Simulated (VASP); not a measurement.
# GdMg3 (Fm-3m) in VASP: single point with LDA

Aim: the single point of GdMg3 with LDA.

All numbers are computed with VASP 6.6.1; they aren't measurements. Logs are shortened: lines on timing, memory, paths and dates and some standing lists are left out, and cuts for length are marked.

### 1 Starting point

The structure is cubic, space group Fm-3m (No. 225). The conventional cell has a = 7.310 Å, b = 7.310 Å, c = 7.310 Å, α = 90.00°, β = 90.00°, γ = 90.00°. Gd (site symmetry m-3m) has 8 Mg at 3.17 Å as nearest neighbours. Mg (site symmetry m-3m) is surrounded by 8 Mg at 3.17 Å. Mg (site symmetry -43m) is surrounded by 4 Gd at 3.17 Å and 4 Mg at 3.17 Å.

### 2 Single point, LDA, collinear spin, typed start

The input, INCAR:

```
PREC     = Accurate       # precision mode
ENCUT    = 520            # plane-wave cutoff, eV
EDIFF    = 1E-6           # SCF threshold, eV
ISMEAR   = -1             # smearing method
SIGMA    = 0.03           # smearing width, eV
LREAL    = F              # projectors in reciprocal space
LASPH    = T              # aspherical terms in the spheres
NELM     = 150            # most SCF steps
ALGO     = Normal         # electronic algorithm
ISIF     = 2              # what is computed and relaxed
LWAVE    = F              # write WAVECAR
LCHARG   = F              # write CHGCAR
ISPIN    = 2              # spin polarisation
MAGMOM   = 7 0 0 0        # initial moments
LORBIT   = 11             # projections on sites
LMAXMIX  = 6              # l up to which the mixer works
GGA      = CA             # functional
NBANDS   = 24             # bands
```

The input, KPOINTS:

```
Automatic mesh
0
Gamma
  6 6 6
```

The input, POSCAR:

```
GdMg3
1.0
    0.0000000000      3.6550000000      3.6550000000
    3.6550000000      0.0000000000      3.6550000000
    3.6550000000      3.6550000000      0.0000000000
Gd Mg
1 3
Direct
    0.0000000000      0.0000000000      0.0000000000
    0.5000000000      0.5000000000      0.5000000000
    0.2500000000      0.2500000000      0.2500000000
    0.7500000000      0.7500000000      0.7500000000
```

Potentials or basis: VASP PAW PBE potentials, release 64 (Gd, Mg).

The run is started by

```bash
cat potpaw_PBE.64/Gd/POTCAR potpaw_PBE.64/Mg/POTCAR > POTCAR
mpirun -np 1 vasp_std > vasp.out
```

OUTCAR:

```text
PREC = Accurate
   ENCUT = 520
   EDIFF = 1E-6
   ISMEAR = -1
   LREAL = F
   LASPH = T
   NELM = 150
   ISIF = 2
   ISPIN = 2
   LORBIT = 11
   GGA = CA

 ion  position               nearest neighbor table
   1  0.000  0.000  0.000-   3 3.17   4 3.17   4 3.17   4 3.17   4 3.17   3 3.17   3 3.17   3 3.17

   2  0.500  0.500  0.500-   3 3.17   4 3.17   3 3.17   3 3.17   3 3.17   4 3.17   4 3.17   4 3.17

   3  0.250  0.250  0.250-   1 3.17   2 3.17   1 3.17   1 3.17   1 3.17   2 3.17   2 3.17   2 3.17
                             4 3.65   4 3.65   4 3.65   4 3.65   4 3.65   4 3.65
   4  0.750  0.750  0.750-   1 3.17   2 3.17   2 3.17   2 3.17   2 3.17   1 3.17   1 3.17   1 3.17
                             3 3.65   3 3.65   3 3.65   3 3.65   3 3.65   3 3.65

  LATTYP: Found a face centered cubic cell.
 ALAT       =     7.3100000000

  Lattice vectors:

 A1 = (   0.0000000000,   3.6550000000,   3.6550000000)
 A2 = (   3.6550000000,   0.0000000000,   3.6550000000)
 A3 = (   3.6550000000,   3.6550000000,   0.0000000000)

Analysis of symmetry for initial positions (statically):
=====================================================================
 Subroutine PRICEL returns:
 Original cell was already a primitive cell.

 Routine SETGRP: Setting up the symmetry group for a
 face centered cubic supercell.

 Subroutine GETGRP returns: Found 48 space group operations
 (whereof 48 operations were pure point group operations)
 out of a pool of 48 trial point group operations.

The static configuration has the point symmetry O_h .

Analysis of symmetry for dynamics (positions and initial velocities):
=====================================================================
 Subroutine PRICEL returns:
 Original cell was already a primitive cell.

 Routine SETGRP: Setting up the symmetry group for a
 face centered cubic supercell.

 Subroutine GETGRP returns: Found 48 space group operations
 (whereof 48 operations were pure point group operations)
 out of a pool of 48 trial point group operations.

The dynamic configuration has the point symmetry O_h .

Analysis of structural, dynamic, and magnetic symmetry:
=====================================================================
 Subroutine PRICEL returns:
 Original cell was already a primitive cell.

 Routine SETGRP: Setting up the symmetry group for a
 face centered cubic supercell.

 Subroutine GETGRP returns: Found 48 space group operations
[... 126 lines left out ...]
   IVDW    =     0    specifies the selected vdW correction
   LEPSILON=     F    determine dielectric tensor
   LRPA    =     F    only Hartree local field effects (RPA)
 spin polarized calculation
  energy-cutoff  :      520.00
  volume of cell :       97.65
 maximum number of plane-waves:      2685
 NGX is ok and might be reduce to    40
   NGX = 19   NGY = 19   NGZ = 19

 number of electron      23.9999993 magnetization       7.0421422

 Free energy of the ion-electron system (eV)
  ---------------------------------------------------
  ext. energy  EPLUGINS =         0.00000000
  ---------------------------------------------------
  free energy    TOTEN  =       -17.38537901 eV

  energy without entropy =      -17.37411343  energy(sigma->0) =      -17.37974622

 E-fermi :   2.5662     XC(G=0):  -9.3421

 val. band max:        2.5454369228   @ k =   0.5000   0.5000   0.0000
 cond. band min:       2.5669518784   @ k =   0.5000   0.1667   0.0000
 fundamental gap:      0.0215149556
 Fermi energy:         2.5662246589

 spin component 1

 k-point     1 :       0.0000    0.0000    0.0000
  band No.  band energies     occupation
      1     -42.2623      1.00000
      2     -19.8759      1.00000
      3     -19.8759      1.00000
      4     -19.8759      1.00000
      5      -3.7169      1.00000
      6      -1.9318      1.00000
[... 421 lines left out ...]
     23       8.0253      0.00000
     24       8.8257      0.00000
 Fermi energy:         2.5662246589

 spin component 2

 k-point     1 :       0.0000    0.0000    0.0000
  band No.  band energies     occupation
      1     -39.4185      1.00000
      2     -17.7962      1.00000
      3     -17.7962      1.00000
      4     -17.7962      1.00000
      5      -3.6077      1.00000
      6       2.1326      1.00000
[... 421 lines left out ...]
     23       8.5914      0.00000
     24       9.2493      0.00000

------------------------ aborting loop because EDIFF is reached ----------------------------------------

  FORCE on cell =-STRESS in cart. coord.  units (eV):
  Direction    XX          YY          ZZ          XY          YZ          ZX
  --------------------------------------------------------------------------------------
  -------------------------------------------------------------------------------------
  Total       -1.2811997     -1.2811997     -1.2811997      0.0000000     -0.0000000      0.0000000
  in kB      -21.0201232    -21.0201232    -21.0201232      0.0000000     -0.0000000      0.0000000
  external PRESSURE =     -21.0201232 kB  Pullay stress =       0.0000000 kB

 VOLUME and BASIS-vectors are now :
 -----------------------------------------------------------------------------
  energy-cutoff  :      520.00
  volume of cell :       97.65
      direct lattice vectors                 reciprocal lattice vectors
     0.000000000  3.655000000  3.655000000    -0.136798906  0.136798906  0.136798906
     3.655000000  0.000000000  3.655000000     0.136798906 -0.136798906  0.136798906
     3.655000000  3.655000000  0.000000000     0.136798906  0.136798906 -0.136798906

 POSITION                                       TOTAL-FORCE (eV/Angst)
 -----------------------------------------------------------------------------------
      0.00000      0.00000      0.00000         0.000000     -0.000000      0.000000
      3.65500      3.65500      3.65500         0.000000     -0.000000      0.000000
      1.82750      1.82750      1.82750         0.000000      0.000000     -0.000000
      5.48250      5.48250      5.48250        -0.000000     -0.000000     -0.000000
 -----------------------------------------------------------------------------------
    total drift:                               -0.000000      0.000000     -0.000000

  FREE ENERGIE OF THE ION-ELECTRON SYSTEM (eV)
  ---------------------------------------------------
  free  energy   TOTEN  =       -17.3853790139 eV

  energy  without entropy=      -17.3741134265  energy(sigma->0) =      -17.37974622

 total charge

# of ion       s       p       d       f       tot
--------------------------------------------------
    1        2.039   5.538   0.595   7.057  15.228
    2        0.197   0.139   0.011   0.000   0.347
    3        0.236   0.139   0.011   0.000   0.386
    4        0.236   0.139   0.011   0.000   0.386
--------------------------------------------------
tot          2.708   5.955   0.627   7.057  16.347

 magnetization (x)

# of ion       s       p       d       f       tot
--------------------------------------------------
    1        0.006  -0.057   0.106   6.724   6.778
    2       -0.005  -0.003   0.000   0.000  -0.008
    3       -0.004   0.002   0.000   0.000  -0.002
    4       -0.004   0.002   0.000   0.000  -0.002
--------------------------------------------------
tot         -0.007  -0.057   0.107   6.724   6.766
```

stdout:

```text
POSCAR found type information on POSCAR GdMg
 POSCAR found :  2 types and       4 ions
 scaLAPACK will be used
 -----------------------------------------------------------------------------
|                                                                             |
|                                                                             |
|     You enforced a specific xc type in the INCAR file but a different       |
|     I HOPE YOU KNOW WHAT YOU ARE DOING!                                     |
|                                                                             |
 -----------------------------------------------------------------------------

 LDA part: xc-table for (Slater(with rela. corr.)+CA(PZ))
 , standard interpolation
 POSCAR, INCAR and KPOINTS ok, starting setup
 FFT: planning ... GRIDC
 FFT: planning ... GRID_SOFT
 FFT: planning ... GRID
 WAVECAR not read
 entering main loop
```

Wall time 2.7 min (1 thread of Intel Xeon Platinum 8488C (Sapphire Rapids), shared host); peak memory 0.26 GiB.

What came out:

```
Free energy                                           : -17.3854 eV
Pressure                                              : -2.1 GPa
Band gap on the k mesh                                : none (metal or under the smearing width)
Net moment                                            : 7.04 μB per cell
Site moments                                          : Gd +6.78; Mg -0.01, -0.00 μB
Valence electrons inside the program's atomic spheres : Gd 15.23; Mg 0.35, 0.39
```

Caveat: the PAW data sets were made with another functional, which shifts forces and pressure a little; spin-orbit coupling is left out, which moves the levels of the heavy elements; without U or exact exchange the f levels are misplaced, which can shift volumes.
